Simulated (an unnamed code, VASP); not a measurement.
**ZnS: VASP beside the unnamed code**

One calculation is typed for both programs; each brings its own data sets. How far apart do they land? The cell is taken from a series of runs on this material, whose earlier steps may have relaxed, scaled, displaced or heated it; both programs get it as it stands.

Calculated with the unnamed code; plane waves, with VASP 6.6.1 beside it; PBE.

**1. The starting structure**

Symmetry: I-4m2, No. 119, tetragonal system. The conventional cell has a = 3.734 Å, b = 3.734 Å, c = 5.628 Å, α = 90.00°, β = 90.00°, γ = 90.00°. Nearest to S lie 4 Zn at 2.34 Å. Nearest to Zn lie 4 S at 2.34 Å. Farther neighbours and most contacts between anions are not listed.

As a file:

```
S Zn
1.0
     0.00000    2.64018    2.81406
     2.64018    0.00000    2.81406
     2.64018    2.64018    0.00000
S Zn
1 1
Direct
  0.00000 0.00000 0.00000
  0.75000 0.75000 0.75000
```

**2. VASP: zone-centre phonons, PBE**

Second derivatives magnify differences that forces hide, and they need a tight electronic threshold.

Lines of VASP's logs that name or quote its potential files are left out.

Contents of INCAR:

```
SYSTEM = ZnS
PREC = Accurate
ENCUT = 500
EDIFF = 1E-08
NELM = 120
ISMEAR = 0
SIGMA = 0.01
LREAL = .FALSE.
ALGO = Normal
GGA = PE
NBANDS = 15
LORBIT = 11
LWAVE = .FALSE.
LCHARG = .FALSE.
ISIF = 2
IBRION = 8
LEPSILON = .TRUE.
LASPH = .TRUE.
GGA_COMPAT = .FALSE.
EFERMI = MIDGAP
KPAR = 2
```

Contents of POSCAR:

```
ZnS
1.0
    0.0000000000      2.6401759327      2.8140641686
    2.6401759327      0.0000000000      2.8140641686
    2.6401759327      2.6401759327      0.0000000000
S Zn
1 1
Direct
    0.0000000000      0.0000000000      0.0000000000
    0.7500000000      0.7500000000      0.7500000000
```

Contents of KPOINTS:

```
Automatic mesh
0
Gamma
12 12 12
0 0 0
```

The projector-augmented-wave data sets are S and Zn (PBE family, release 64).

The run is started by

```sh
mpirun -np 2 vasp_std
```

Numbers of over 12 decimals in the logs are rounded to 6 here.

Log:

```text
[banner, memory and clock lines left out]
running    2 mpi-ranks, on    1 nodes
 distrk:  each k-point on    1 cores,    2 groups
 distr:  one band on    1 cores,    1 groups

 POSCAR found type information on POSCAR S Zn
 POSCAR found :  2 types and       2 ions
 LDA part: xc-table for (Slater+PW92), standard interpolation
 POSCAR, INCAR and KPOINTS ok, starting setup
 FFT: planning ... GRIDC
 FFT: planning ... GRID_SOFT
 FFT: planning ... GRID
 WAVECAR not read
 entering main loop
       N       E                     dE             d eps       ncg     rms          rms(c)
DAV:   1     0.818117951847E+02    0.81812E+02   -0.84589E+03  4890   0.138E+03
DAV:   2    -0.195130233290E+01   -0.83763E+02   -0.78595E+02  5513   0.262E+02
DAV:   3    -0.720525956368E+01   -0.52540E+01   -0.52267E+01  6045   0.625E+01
DAV:   4    -0.725997519666E+01   -0.54716E-01   -0.54699E-01  5912   0.676E+00
DAV:   5    -0.726060220873E+01   -0.62701E-03   -0.62700E-03  6192   0.694E-01    0.692E+00
DAV:   6    -0.685018219408E+01    0.41042E+00   -0.79402E-01  7511   0.321E+01    0.538E+00
DAV:   7    -0.683030180515E+01    0.19880E-01   -0.27129E-01  5646   0.488E+00    0.276E+00
DAV:   8    -0.682960142048E+01    0.70038E-03   -0.54315E-03  6185   0.876E-01    0.751E-01
DAV:   9    -0.682984696294E+01   -0.24554E-03   -0.12839E-03  5891   0.298E-01    0.949E-02
DAV:  10    -0.683000878038E+01   -0.16182E-03   -0.20011E-04  5843   0.126E-01    0.448E-02
DAV:  11    -0.683000530956E+01    0.34708E-05   -0.26868E-05  6115   0.656E-02    0.673E-03
DAV:  12    -0.683000596459E+01   -0.65502E-06   -0.37268E-06  6683   0.227E-02    0.393E-03
DAV:  13    -0.683000596377E+01    0.82287E-09   -0.71102E-07  5759   0.946E-03    0.249E-03
DAV:  14    -0.683000595525E+01    0.85111E-08   -0.70019E-08  6262   0.222E-03
   1 F= -.68300060E+01 E0= -.68300060E+01  d E =0.000000E+00
 Linear response reoptimize wavefunctions to high precision
DAV:   1    -0.683000595772E+01   -0.24670E-08   -0.33671E-09  5256   0.158E-03
DAV:   2    -0.683000595785E+01   -0.12710E-09   -0.12357E-09  3780   0.261E-04
DAV:   3    -0.683000595787E+01   -0.17053E-10   -0.92257E-11  2942   0.787E-05
 Linear response G [H, r] |phi>, progress :
  Direction:   1
       N       E                     dE             d eps       ncg     rms
RMM:   1    -0.491417521541E+02   -0.49142E+02    0.12860E+02  8262   0.702E+01
RMM:   2    -0.492087291241E+02   -0.66977E-01   -0.92571E+00  8511   0.248E+01
RMM:   3    -0.494044011746E+02   -0.19567E+00   -0.58914E-01  9275   0.573E+00
RMM:   4    -0.494116049471E+02   -0.72038E-02   -0.20566E-02  9398   0.114E+00
RMM:   5    -0.494118801640E+02   -0.27522E-03   -0.13021E-03  9647   0.267E-01
RMM:   6    -0.494119489526E+02   -0.68789E-04   -0.21502E-04  9616   0.709E-02
RMM:   7    -0.494119414653E+02    0.74873E-05   -0.20923E-06  9771   0.205E-02
RMM:   8    -0.494119442155E+02   -0.27502E-05   -0.10777E-05  9810   0.664E-03
RMM:   9    -0.494119432458E+02    0.96962E-06    0.38403E-06  9037   0.223E-03
RMM:  10    -0.494119435248E+02   -0.27891E-06    0.33266E-07  7194   0.922E-04
RMM:  11    -0.494119434329E+02    0.91899E-07    0.92772E-06  6292   0.426E-04
RMM:  12    -0.494119434615E+02   -0.28639E-07    0.22255E-06  5465   0.272E-04
RMM:  13    -0.494119434313E+02    0.30199E-07    0.13993E-05  4969   0.213E-04
RMM:  14    -0.494119434311E+02    0.15100E-09    0.31172E-06  4516   0.195E-04
RMM:  15    -0.494119434305E+02    0.63756E-09    0.16034E-05  4179   0.186E-04
RMM:  16    -0.494119434333E+02   -0.27843E-08    0.37949E-06  3865   0.183E-04
RMM:  17    -0.494119434269E+02    0.64068E-08    0.17478E-05  3567   0.181E-04
 Linear response G [H, r] |phi>, progress :
  Direction:   2
       N       E                     dE             d eps       ncg     rms
RMM:   1    -0.455236422208E+02   -0.45524E+02    0.15607E+02  8218   0.710E+01
RMM:   2    -0.470695663762E+02   -0.15459E+01   -0.86286E+00  8485   0.241E+01
RMM:   3    -0.472453131158E+02   -0.17575E+00   -0.55611E-01  9182   0.553E+00
RMM:   4    -0.472503674074E+02   -0.50543E-02   -0.16223E-02  9430   0.114E+00
RMM:   5    -0.472510781414E+02   -0.71073E-03   -0.21123E-03  9577   0.280E-01
RMM:   6    -0.472511243823E+02   -0.46241E-04   -0.22176E-04  9618   0.750E-02
RMM:   7    -0.472511177657E+02    0.66166E-05   -0.15056E-05  9725   0.215E-02
RMM:   8    -0.472511203627E+02   -0.25970E-05   -0.18255E-05  9778   0.686E-03
RMM:   9    -0.472511186783E+02    0.16844E-05   -0.14759E-07  8917   0.225E-03
RMM:  10    -0.472511190141E+02   -0.33579E-06    0.59733E-07  7103   0.903E-04
RMM:  11    -0.472511188295E+02    0.18455E-06    0.11254E-06  6261   0.404E-04
RMM:  12    -0.472511188516E+02   -0.22087E-07   -0.57802E-06  5498   0.262E-04
RMM:  13    -0.472511188424E+02    0.92167E-08    0.68120E-06  4989   0.199E-04
RMM:  14    -0.472511188265E+02    0.15873E-07   -0.89607E-06  4594   0.183E-04
RMM:  15    -0.472511188461E+02   -0.19598E-07    0.90107E-06  4180   0.177E-04
[...]
RMM:   3    -0.538227622957E+00    0.28461E-01   -0.26727E-02 25252   0.858E-01    0.782E-01
RMM:   4    -0.553695926444E+00   -0.15468E-01   -0.18123E-02 25756   0.736E-01    0.223E-01
RMM:   5    -0.569027170687E+00   -0.15331E-01   -0.12122E-03 24899   0.223E-01    0.539E-02
[...]
RMM:   7    -0.598258955039E+00   -0.13995E-02   -0.37229E-05 14658   0.347E-02    0.385E-03
RMM:   8    -0.598309563436E+00   -0.50608E-04   -0.12628E-06 15527   0.714E-03    0.197E-03
RMM:   9    -0.598281303127E+00    0.28260E-04   -0.29519E-07 15379   0.263E-03    0.614E-04
RMM:  10    -0.598288094910E+00   -0.67918E-05   -0.59445E-08 15852   0.595E-04    0.245E-04
RMM:  11    -0.598287587302E+00    0.50761E-06   -0.52971E-08 14190   0.333E-04    0.379E-05
RMM:  12    -0.598286955029E+00    0.63227E-06   -0.90439E-08 11470   0.773E-05    0.905E-06
 change of polarisation eV/A/(eV/A) component  3 :     0.331     0.026     1.108
 dielectric tensor                  component  3 :     1.526     0.119     6.108
 Linear response DOF=           4
 Linear response progress:
  Degree of freedom:   1/  4
       N       E                     dE             d eps       ncg     rms          rms(c)
RMM:   1    -0.107114027298E+00   -0.10711E+00    0.46151E-02 35910   0.222E+00
RMM:   2    -0.104505111610E+00    0.26089E-02   -0.48377E-03 22895   0.650E-01    0.160E-01
RMM:   3    -0.104979517925E+00   -0.47441E-03   -0.30072E-04 24809   0.138E-01    0.806E-02
RMM:   4    -0.105491392058E+00   -0.51187E-03   -0.48833E-05 25194   0.497E-02    0.161E-02
RMM:   5    -0.105540591442E+00   -0.49199E-04   -0.33000E-06 26169   0.133E-02    0.961E-03
RMM:   6    -0.105528083358E+00    0.12508E-04   -0.34992E-07 25523   0.395E-03    0.486E-03
RMM:   7    -0.105531737987E+00   -0.36546E-05   -0.91072E-08 24651   0.146E-03    0.468E-04
RMM:   8    -0.105531422365E+00    0.31562E-06   -0.34663E-09 26416   0.383E-04    0.670E-05
RMM:   9    -0.105530785640E+00    0.63672E-06    0.19562E-09 25405   0.145E-04    0.501E-05
RMM:  10    -0.105531074048E+00   -0.28841E-06   -0.10271E-09 26687   0.466E-05    0.105E-05
RMM:  11    -0.105531151087E+00   -0.77039E-07    0.28814E-10 26849   0.197E-05    0.903E-06
RMM:  12    -0.105531143329E+00    0.77588E-08    0.45969E-09 24199   0.565E-06    0.711E-07
 first order change of Fermi-energy   0.54535E-04
 force on displaced ion       1 direction 1 :  -5.758   0.000   0.000
 Born effective charge ion    1 direction 1 :  -1.952   0.000   0.000
 Linear response progress:
  Degree of freedom:   2/  4
       N       E                     dE             d eps       ncg     rms          rms(c)
RMM:   1    -0.107291239570E+00   -0.10729E+00    0.56960E-02 20812   0.225E+00
RMM:   2    -0.105059808516E+00    0.22314E-02   -0.47962E-03 13657   0.637E-01    0.172E-01
RMM:   3    -0.105567945383E+00   -0.50814E-03   -0.30948E-04 14522   0.138E-01    0.855E-02
RMM:   4    -0.106105584112E+00   -0.53764E-03   -0.62326E-05 14796   0.533E-02    0.173E-02
RMM:   5    -0.106146452357E+00   -0.40868E-04   -0.41626E-06 15069   0.152E-02    0.974E-03
RMM:   6    -0.106134084410E+00    0.12368E-04   -0.34155E-07 15090   0.402E-03    0.562E-03
RMM:   7    -0.106138778915E+00   -0.46945E-05   -0.11590E-07 14202   0.170E-03    0.353E-04
RMM:   8    -0.106137915631E+00    0.86328E-06    0.35703E-09 15469   0.391E-04    0.871E-05
RMM:   9    -0.106137142165E+00    0.77347E-06    0.73856E-10 14730   0.167E-04    0.747E-05
RMM:  10    -0.106137475703E+00   -0.33354E-06   -0.65775E-10 15439   0.557E-05    0.115E-05
RMM:  11    -0.106137541784E+00   -0.66081E-07    0.66349E-10 15492   0.223E-05    0.970E-06
RMM:  12    -0.106137532759E+00    0.90255E-08    0.39748E-09 14315   0.543E-06    0.668E-07
 first order change of Fermi-energy   0.36538E+00
 force on displaced ion       1 direction 3 :  -0.000  -0.000  -6.122
 Born effective charge ion    1 direction 3 :   0.000   0.000  -2.117
 Linear response progress:
  Degree of freedom:   3/  4
       N       E                     dE             d eps       ncg     rms          rms(c)
RMM:   1    -0.211331942273E+00   -0.21133E+00   -0.69517E-03 20132   0.208E+00
RMM:   2    -0.209489836981E+00    0.18421E-02   -0.27627E-03 22831   0.425E-01    0.111E-01
RMM:   3    -0.209217968963E+00    0.27187E-03   -0.56302E-05 27087   0.623E-02    0.656E-02
RMM:   4    -0.208829897954E+00    0.38807E-03   -0.12982E-05 26459   0.292E-02    0.274E-03
RMM:   5    -0.208819832611E+00    0.10065E-04   -0.27105E-07 28082   0.394E-03    0.161E-03
RMM:   6    -0.208819616929E+00    0.21568E-06   -0.14211E-07 26688   0.244E-03    0.356E-04
RMM:   7    -0.208819420623E+00    0.19631E-06   -0.46004E-09 28409   0.363E-04    0.111E-04
RMM:   8    -0.208818883891E+00    0.53673E-06   -0.38432E-09 27010   0.247E-04    0.325E-05
RMM:   9    -0.208818794841E+00    0.89050E-07    0.42534E-10 28661   0.639E-05    0.825E-06
RMM:  10    -0.208818834103E+00   -0.39263E-07    0.10496E-10 28526   0.172E-05    0.380E-06
RMM:  11    -0.208818856219E+00   -0.22115E-07    0.35064E-11 27092   0.917E-06    0.782E-07
RMM:  12    -0.208818854871E+00    0.13470E-08   -0.17611E-12 18573   0.290E-06    0.370E-07
 first order change of Fermi-energy  -0.15081E-04
 force on displaced ion       2 direction 1 :  -5.815  -0.000   0.000
 Born effective charge ion    2 direction 1 :   1.951   0.000   0.000
 Linear response progress:
  Degree of freedom:   4/  4
       N       E                     dE             d eps       ncg     rms          rms(c)
RMM:   1    -0.211531317564E+00   -0.21153E+00   -0.62863E-03 11930   0.206E+00
RMM:   2    -0.209885582084E+00    0.16457E-02   -0.27879E-03 13440   0.425E-01    0.119E-01
RMM:   3    -0.209618241003E+00    0.26734E-03   -0.56868E-05 15851   0.634E-02    0.699E-02
RMM:   4    -0.209247993037E+00    0.37025E-03   -0.12898E-05 15411   0.284E-02    0.396E-03
RMM:   5    -0.209230894394E+00    0.17099E-04   -0.32584E-07 16434   0.443E-03    0.162E-03
RMM:   6    -0.209231297035E+00   -0.40264E-06   -0.95931E-08 15877   0.198E-03    0.411E-04
RMM:   7    -0.209231060025E+00    0.23701E-06   -0.17811E-08 16350   0.635E-04    0.159E-04
RMM:   8    -0.209230903576E+00    0.15645E-06   -0.42500E-09 16165   0.292E-04    0.570E-05
RMM:   9    -0.209230681966E+00    0.22161E-06    0.46745E-10 16559   0.844E-05    0.850E-06
RMM:  10    -0.209230702569E+00   -0.20602E-07    0.98366E-11 16815   0.171E-05    0.389E-06
RMM:  11    -0.209230718080E+00   -0.15512E-07    0.51325E-11 15928   0.101E-05    0.119E-06
RMM:  12    -0.209230721727E+00   -0.36466E-08   -0.41215E-12 11594   0.290E-06    0.475E-07
 first order change of Fermi-energy  -0.36465E+00
 force on displaced ion       2 direction 3 :   0.000   0.000  -6.105
 Born effective charge ion    2 direction 3 :   0.000   0.000   2.117
 Born effective charges drift removed
 Linear response finished
```

From OUTCAR (step 2):

```text
ion  position               nearest neighbor table
   1  0.000  0.000  0.000-   2 2.34   2 2.34   2 2.34   2 2.34
   2  0.750  0.750  0.750-   1 2.34   1 2.34   1 2.34   1 2.34

  LATTYP: Found a body centered tetragonal cell.
 ALAT       =     3.7337726111
 C/A-ratio  =     1.5073570149

 Subroutine GETGRP returns: Found  8 space group operations
 (whereof  8 operations were pure point group operations)

The static configuration has the point symmetry D_2d.

 Found    163 irreducible k-points:

   k-points           NKPTS =    163   k-points in BZ     NKDIM =    163   number of bands    NBANDS=     15

   dimension x,y,z NGX =    28 NGY =   28 NGZ =   28
   dimension x,y,z NGXF=    56 NGYF=   56 NGZF=   56

   ENCUT  =  500.0 eV  36.75 Ry    6.06 a.u.   7.04  7.04  6.81*2*pi/ulx,y,z

   NELECT =      18.0000    total number of electrons

 k-points in reciprocal lattice and weights: Automatic mesh
   0.00000000  0.00000000  0.00000000       0.001
   0.08333333 -0.00000000  0.00000000       0.005
   0.16666667  0.00000000  0.00000000       0.005
   0.25000000  0.00000000  0.00000000       0.005
   0.33333333 -0.00000000  0.00000000       0.005
   0.41666667  0.00000000  0.00000000       0.005
   0.50000000  0.00000000  0.00000000       0.002
   0.08333333  0.08333333  0.00000000       0.001
   0.16666667  0.08333333  0.00000000       0.005
[...]
-0.33333333  0.16666667  0.50000000       0.002
  -0.25000000  0.25000000  0.50000000       0.001

 average (electrostatic) potential at core
       1 -88.5312       2 -36.2208

  Total        0.7484288      0.7484288      0.0438645      0.0000000      0.0000000      0.0000000
  in kB       30.5654872     30.5654872      1.7914050      0.0000000      0.0000000      0.0000000
  external PRESSURE =      20.9741264 kB  Pullay stress =       0.0000000 kB

  energy-cutoff  :      500.00
  volume of cell :       39.23
      direct lattice vectors                 reciprocal lattice vectors
     0.000000000  2.640175933  2.814064169    -0.189381319  0.189381319  0.177678962
     2.640175933  0.000000000  2.814064169     0.189381319 -0.189381319  0.177678962
     2.640175933  2.640175933  0.000000000     0.189381319  0.189381319 -0.177678962

 POSITION                                       TOTAL-FORCE (eV/Angst)
 -----------------------------------------------------------------------------------
      0.00000      0.00000      0.00000         0.000000      0.000000      0.000000
      3.96026      3.96026      4.22110        -0.000000     -0.000000     -0.000000
 -----------------------------------------------------------------------------------
    total drift:                               -0.000000     -0.000000      0.000002

 MACROSCOPIC STATIC DIELECTRIC TENSOR (including local field effects in DFT)
 ------------------------------------------------------
           5.856703     0.000000     0.000000
           0.000000     5.856703     0.000000
           0.000000     0.000000     6.108423
 ------------------------------------------------------

 PIEZOELECTRIC TENSOR (including local field effects)  for field in x, y, z        (C/m^2)
          XX          YY          ZZ          XY          YZ          ZX
  --------------------------------------------------------------------------------
  x     0.00000     0.00000     0.00000     0.00000    -0.69813     0.00000
  y     0.00000     0.00000     0.00000     0.00000     0.00000    -0.69813
  z     0.00000     0.00000     0.00000    -0.63586     0.00000     0.00000

 BORN EFFECTIVE CHARGES (including local field effects) (in |e|, cummulative output)
 ---------------------------------------------------------------------------------
 ion    1
    1    -1.95146     0.00000     0.00000
    2     0.00000    -1.95146     0.00000
    3     0.00000     0.00000    -2.11693
 ion    2
    1     1.95146     0.00000     0.00000
    2     0.00000     1.95146     0.00000
    3     0.00000     0.00000     2.11693

 Eigenvectors and eigenvalues of the dynamical matrix
 ----------------------------------------------------

   1 f  =    8.335067 THz    52.370774 2PiTHz  278.027925 cm-1    34.471054 meV
             X         Y         Z           dx          dy          dz
      0.000000  0.000000  0.000000     0.000000    0.000000    0.819502
      3.960264  3.960264  4.221096     0.000000    0.000000   -0.573076

   2 f  =    8.100654 THz    50.897908 2PiTHz  270.208719 cm-1    33.501596 meV
             X         Y         Z           dx          dy          dz
      0.000000  0.000000  0.000000     0.817803    0.000000    0.000000
      3.960264  3.960264  4.221096    -0.575498    0.000000    0.000000

   3 f  =    8.100654 THz    50.897908 2PiTHz  270.208719 cm-1    33.501596 meV
             X         Y         Z           dx          dy          dz
      0.000000  0.000000  0.000000     0.000000    0.817803    0.000000
      3.960264  3.960264  4.221096     0.000000   -0.575498    0.000000

   4 f/i=    0.005451 THz     0.034248 2PiTHz    0.181816 cm-1     0.022542 meV
             X         Y         Z           dx          dy          dz
      0.000000  0.000000  0.000000     0.000000    0.000000   -0.573076
      3.960264  3.960264  4.221096     0.000000    0.000000   -0.819502

   5 f/i=    0.018670 THz     0.117306 2PiTHz    0.622760 cm-1     0.077212 meV
             X         Y         Z           dx          dy          dz
      0.000000  0.000000  0.000000     0.000000   -0.575498    0.000000
      3.960264  3.960264  4.221096     0.000000   -0.817803    0.000000

   6 f/i=    0.018670 THz     0.117306 2PiTHz    0.622760 cm-1     0.077212 meV
             X         Y         Z           dx          dy          dz
      0.000000  0.000000  0.000000    -0.575498    0.000000    0.000000
      3.960264  3.960264  4.221096    -0.817803    0.000000    0.000000

 MACROSCOPIC STATIC DIELECTRIC TENSOR IONIC CONTRIBUTION
 ------------------------------------------------------
           3.035567    -0.000000     0.000000
          -0.000000     3.035567    -0.000000
           0.000000    -0.000000     3.381347
 ------------------------------------------------------

 ELASTIC MODULI CONTR FROM IONIC RELAXATION (kBar)
 Direction    XX          YY          ZZ          XY          YZ          ZX
 --------------------------------------------------------------------------------
 XX           0.0000      0.0000      0.0000      0.0000      0.0000      0.0000
 YY           0.0000      0.0000      0.0000      0.0000      0.0000      0.0000
 ZZ           0.0000      0.0000      0.0000      0.0000      0.0000      0.0000
 XY           0.0000      0.0000      0.0000   -239.9996     -0.0000      0.0000
 YZ           0.0000      0.0000      0.0000     -0.0000   -222.9429      0.0000
 ZX           0.0000      0.0000      0.0000      0.0000      0.0000   -207.7445
 --------------------------------------------------------------------------------

 PIEZOELECTRIC TENSOR IONIC CONTR  for field in x, y, z        (C/m^2)
          XX          YY          ZZ          XY          YZ          ZX
  --------------------------------------------------------------------------------
  x     0.00000     0.00000     0.00000     0.00000     0.77409    -0.00000
  y     0.00000     0.00000     0.00000    -0.00000    -0.00000     0.74723
  z     0.00000     0.00000     0.00000     0.84766     0.00000    -0.00000
```

(Continued in part 2 of 2.)

[Lines on the potential files, build, host, timing and source positions are cut from VASP's logs without a mark.]

[Logs are printed without paths, hosts, clocks, repeated set-up lines and the standing remarks that a program may print on its own settings, such as how far it seeks lower states.]

[Hosts, paths, dates, database ids (printed as entryN), source tags and the programs' standing remarks are cut or masked in the printed files.]

[VASP runs that did not converge can be left out without a line of their own.]
